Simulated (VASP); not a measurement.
# AlAs: how cutoff and mesh change the relaxed cell, part 2 of 2

How far does the relaxed cell of AlAs depend on cutoff and k mesh? The starting structure is a measured crystal structure from the Crystallography Open Database. The first relaxation on each setting starts from this cell expanded by 3 % in volume.

VASP 6.6.1.

Results so far: reference 22.93 Å³ an atom; a cutoff of 240 eV 22.92 Å³ an atom; a 4×4×4 mesh 23.02 Å³ an atom.

### 5. Relaxation with a cutoff of 600 eV

Level of this step: PBEsol; plane waves and PAW (As, Al) (VASP).

Against step 2 the input has ENCUT = 600. This run starts from the cell of an earlier relaxation, which isn't shown; the restart sets up the plane waves anew.

Contents of INCAR:

```
SYSTEM = AlAs
PREC = Accurate
ENCUT = 600
EDIFF = 1E-06
NELM = 100
ISMEAR = 0
SIGMA = 0.03
LREAL = .FALSE.
ALGO = Normal
GGA = PS
NBANDS = 10
LORBIT = 11
LWAVE = .FALSE.
LCHARG = .FALSE.
KPAR = 8
IBRION = 2
NSW = 50
ISIF = 3
EDIFFG = -0.006
```

Contents of POSCAR:

```
AlAs
1.0
    0.0000000000      2.8411654078      2.8411654078
    2.8411654078      0.0000000000      2.8411654078
    2.8411654078      2.8411654078      0.0000000000
As Al
1 1
Direct
    0.7500000000      0.7500000000      0.7500000000
    0.0000000000      0.0000000000      0.0000000000
```

Contents of KPOINTS:

```
Automatic mesh
0
Gamma
6 6 6
0 0 0
```

PAW data sets: As and Al (PBE family, release 64).

Run with:

```
mpirun -np 8 vasp_std
```

What it wrote:

```text
[... set-up lines as in an earlier step ...]
 entering main loop
       N       E                     dE             d eps       ncg     rms          rms(c)
DAV:   1     0.140555678768E+02    0.14056E+02   -0.30643E+03   320   0.657E+02
DAV:   2    -0.937402320001E+01   -0.23430E+02   -0.22026E+02   398   0.946E+01
DAV:   3    -0.103154846543E+02   -0.94146E+00   -0.93979E+00   392   0.192E+01
DAV:   4    -0.103224268294E+02   -0.69422E-02   -0.69417E-02   402   0.193E+00
[...]
DAV:  10    -0.100528673721E+02   -0.51408E-04   -0.66078E-05   382   0.482E-02    0.627E-03
DAV:  11    -0.100528687958E+02   -0.14237E-05   -0.48303E-06   374   0.112E-02    0.533E-03
DAV:  12    -0.100528687502E+02    0.45606E-07   -0.16651E-06   238   0.588E-03
   1 F= -.10052869E+02 E0= -.10052869E+02  d E =-.100529E+02
[...]
reached required accuracy - stopping structural energy minimisation
```

It took 2.2 s on 8 MPI ranks of Intel Xeon 6975P-C (Granite Rapids), shared host; peak memory 1.4 GiB; 13 s of CPU time.

Parts of OUTCAR (step 5):

```text
  Total       -0.0012597     -0.0012597     -0.0012597      0.0000000      0.0000000      0.0000000
  in kB       -0.0440006     -0.0440006     -0.0440006      0.0000000      0.0000000      0.0000000
  external PRESSURE =      -0.0440006 kB  Pullay stress =       0.0000000 kB

 POSITION                                       TOTAL-FORCE (eV/Angst)
 -----------------------------------------------------------------------------------
      4.26175      4.26175      4.26175         0.000000      0.000000      0.000000
      0.00000      0.00000      0.00000        -0.000000     -0.000000     -0.000000
 -----------------------------------------------------------------------------------
    total drift:                               -0.000000     -0.000000     -0.000000

  FREE ENERGIE OF THE ION-ELECTRON SYSTEM (eV)
  ---------------------------------------------------
  free  energy   TOTEN  =       -10.0528687502 eV

  energy  without entropy=      -10.0528687502  energy(sigma->0) =      -10.05286875

[... 2 parts as in an earlier step ...]

[... 2 further parts left out ...]
[key lines of the parts left out:]
E-fermi :   3.8713
```

With a cutoff of 600 eV the cell ends at 22.935 Å³ an atom, +0.01 % from the reference; the bulk modulus is 72.6 GPa against 72.6 GPa.

### 6. Relaxation with a 10×10×10 mesh

Against step 2 the input has a 10×10×10 mesh. This run starts from the cell of an earlier relaxation, which isn't shown; the restart sets up the plane waves anew.

INCAR, as its differences from that of step 5:

```diff
@@ -2,3 +2,3 @@
 PREC = Accurate
-ENCUT = 600
+ENCUT = 450
 EDIFF = 1E-06
```

Contents of POSCAR:

```
AlAs
1.0
    0.0000000000      2.8408312279      2.8408312279
    2.8408312279      0.0000000000      2.8408312279
    2.8408312279      2.8408312279      0.0000000000
As Al
1 1
Direct
    0.7500000000      0.7500000000      0.7500000000
    0.0000000000      0.0000000000      0.0000000000
```

Contents of KPOINTS:

```
Automatic mesh
0
Gamma
10 10 10
0 0 0
```

Run with:

```
mpirun -np 8 vasp_std
```

What it wrote:

```text
[... set-up lines as in an earlier step ...]
 entering main loop
       N       E                     dE             d eps       ncg     rms          rms(c)
DAV:   1     0.105853401585E+02    0.10585E+02   -0.27756E+03   948   0.526E+02
DAV:   2    -0.950739960390E+01   -0.20093E+02   -0.19099E+02  1260   0.832E+01
DAV:   3    -0.103254551747E+02   -0.81806E+00   -0.81658E+00  1200   0.173E+01
DAV:   4    -0.103306775817E+02   -0.52224E-02   -0.52222E-02  1128   0.159E+00
[...]
DAV:  10    -0.100652334200E+02   -0.48875E-04   -0.61449E-05  1050   0.464E-02    0.604E-03
DAV:  11    -0.100652350042E+02   -0.15843E-05   -0.45848E-06  1142   0.111E-02    0.523E-03
DAV:  12    -0.100652349184E+02    0.85797E-07   -0.17085E-06   638   0.587E-03
   1 F= -.10065235E+02 E0= -.10065235E+02  d E =-.100652E+02
[...]
reached required accuracy - stopping structural energy minimisation
```

The job ended after 2.2 s (8 MPI ranks; peak memory 1.2 GiB).

Parts of OUTCAR (step 6):

```text
  Total       -0.0015528     -0.0015528     -0.0015528     -0.0000000      0.0000000     -0.0000000
  in kB       -0.0542568     -0.0542568     -0.0542568     -0.0000000      0.0000000     -0.0000000
  external PRESSURE =      -0.0542568 kB  Pullay stress =       0.0000000 kB

 POSITION                                       TOTAL-FORCE (eV/Angst)
 -----------------------------------------------------------------------------------
      4.26125      4.26125      4.26125        -0.000000     -0.000000     -0.000000
      0.00000      0.00000      0.00000         0.000000      0.000000      0.000000
 -----------------------------------------------------------------------------------
    total drift:                               -0.000000     -0.000000     -0.000000

  FREE ENERGIE OF THE ION-ELECTRON SYSTEM (eV)
  ---------------------------------------------------
  free  energy   TOTEN  =       -10.0652349184 eV

  energy  without entropy=      -10.0652349184  energy(sigma->0) =      -10.06523492

[... 1 part as in an earlier step ...]

[... 3 further parts left out ...]
[key lines of the parts left out:]
E-fermi :   3.8639
```

With a 10×10×10 mesh the cell ends at 22.926 Å³ an atom, -0.02 % from the reference; the bulk modulus is 72.3 GPa against 72.6 GPa.

### 7. All runs side by side

```tsv
run	volume (Å³/atom)	change (%)	bulk modulus (GPa)	pressure left (GPa)	core minutes
reference	22.931	-	72.6	-0.01	0.587
a cutoff of 240 eV	22.916	-0.07	72.7	-0.01	0.347
a 4×4×4 mesh	23.017	0.37	72.5	0.0	0.373
a cutoff of 600 eV	22.935	0.01	72.6	0.0	0.853
a 10×10×10 mesh	22.926	-0.02	72.3	-0.01	0.8
```

Core minutes are wall time times ranks, summed over the relaxations behind a row (those for a bulk modulus apart), on shared hosts.

### 8. Summary of results

```
volume of the reference                          : 22.93 Å³/atom
volume against the reference, a cutoff of 240 eV : -0.07 %
volume against the reference, a 4×4×4 mesh       : +0.37 %
volume against the reference, a cutoff of 600 eV : +0.01 %
volume against the reference, a 10×10×10 mesh    : -0.02 %
```

In words: The volume moves most with a 4×4×4 mesh: +0.37 % against the reference (450 eV, 6×6×6 mesh). On finer settings it changes by +0.01 % with a cutoff of 600 eV and -0.02 % with a 10×10×10 mesh. The bulk modulus stays within 2 %. Further runs on this material are not shown.

[Lines on the potential files, build, host, timing and source positions are cut from VASP's logs without a mark.]

[Logs are printed without paths, hosts, clocks, repeated set-up lines and the standing remarks that a program may print on its own settings, such as how far it seeks lower states.]

[Hosts, paths, dates, database ids (printed as entryN), source tags and the programs' standing remarks are cut or masked in the printed files.]
